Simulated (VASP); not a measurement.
CrSBr:

```
Cr S Br
1.0
     3.54046    0.00000    0.00000
     0.00000    4.75547    0.00000
     0.00000    0.00000    8.39404
Cr S Br
2 2 2
Direct
  0.50000 0.00000 0.87874
  0.00000 0.50000 0.12126
  0.50000 0.50000 0.92950
  0.00000 0.00000 0.07050
  0.00000 0.00000 0.66596
  0.50000 0.50000 0.33404
```

The cell is a database's computed one.

| Property | Result |
| --- | --- |
| Program | VASP 6.6.1 |
| Task | relaxation of cell and atoms |
| Functional | PBE |
| Dispersion | D3(BJ) |
| Potentials or basis | VASP PAW PBE potentials, release 64 (Cr_pv, S, Br) |
| Cutoff | 600 eV |
| k mesh | 8 × 6 × 4 |
| Occupations | gaussian, width 0.03 eV |
| Spin | collinear spin, ferromagnetic start |
| Starting moments | [3.0, 3.0, 0.0, 0.0, 0.0, 0.0] μB |

At the start: pressure -2.1 GPa; volume 23.55 Å³/atom.

Q: How do energy, volume and symmetry change on relaxing?

A: Over 29 steps the energy falls by 10.3 meV/atom and the volume is 21.69 Å³/atom (-7.9 %); space group Pmmn (No. 59, to 0.05 Å); moment 6.00 μB per cell.

The path:
| step | energy change (eV) | largest force (eV/Å) | pressure (GPa) | volume (Å³) |
| --- | --- | --- | --- | --- |
| 1 | 0.0000 | 0.1409 | -2.12 | 141.33 |
| 2 | 0.1168 | 3.7406 | 26.44 | 135.04 |
| 3 | -0.0066 | 0.1183 | -1.89 | 140.83 |
| 4 | -0.0116 | 0.0989 | -1.72 | 140.42 |
| 5 | -0.0293 | 0.1853 | 0.07 | 137.72 |
| 6 | -0.0293 | 0.1778 | -0.03 | 137.79 |
| 7 | -0.0329 | 0.1078 | -0.08 | 137.47 |
| 8 | -0.0333 | 0.0994 | -0.09 | 137.32 |
| 9 | -0.0361 | 0.0797 | -0.03 | 136.88 |
| 10 | -0.0416 | 0.1021 | 0.17 | 135.55 |
| 11 | -0.0386 | 0.2518 | 0.72 | 132.92 |
| 12 | -0.0427 | 0.1197 | 0.37 | 134.65 |
| 13 | -0.0445 | 0.1345 | 0.07 | 134.62 |
| 14 | -0.0468 | 0.1618 | -0.47 | 134.55 |
| 15 | -0.0471 | 0.1654 | -0.62 | 134.52 |
| 16 | -0.0495 | 0.1282 | -0.52 | 134.10 |
| 17 | -0.0527 | 0.0979 | -0.29 | 133.27 |
| 18 | -0.0528 | 0.2490 | 0.37 | 131.62 |
| 19 | -0.0539 | 0.1688 | -0.01 | 132.48 |
| 20 | -0.0553 | 0.1531 | -0.04 | 132.25 |
| 21 | -0.0583 | 0.1078 | -0.06 | 131.56 |
| 22 | -0.0590 | 0.0229 | -0.04 | 130.15 |
| 23 | -0.0595 | 0.0568 | -0.03 | 130.72 |
| 24 | -0.0608 | 0.0440 | 0.04 | 130.38 |
| 25 | -0.0611 | 0.0455 | 0.12 | 130.16 |
| 26 | -0.0614 | 0.0388 | -0.21 | 130.34 |
| 27 | -0.0614 | 0.0389 | -0.13 | 130.30 |
| 28 | -0.0615 | 0.0275 | 0.10 | 130.05 |
| 29 | -0.0616 | 0.0040 | 0.00 | 130.15 |

Final structure:
```
Cr S Br
1.0
     3.51250    0.00000    0.00000
     0.00000    4.69096    0.00000
     0.00000    0.00000    7.89871
Cr S Br
2 2 2
Cartesian
  1.7562 0.0000 6.8806
  0.0000 2.3455 1.0181
  1.7562 2.3455 7.3156
  0.0000 0.0000 0.5832
  0.0000 0.0000 5.1006
  1.7562 2.3455 2.7982
```

Caveat: only a ferromagnetic start was run, and an antiferromagnetic order may lie lower in energy.

Run time: the PBE+D3(BJ) cell relaxation behind this (6 atoms in its input) took 43 min of wall time on 2 MPI ranks of Intel Xeon 6975P-C (Granite Rapids). Command: `mpirun -np 2 vasp_std > vasp.out`. The host was shared, so the time is rough.
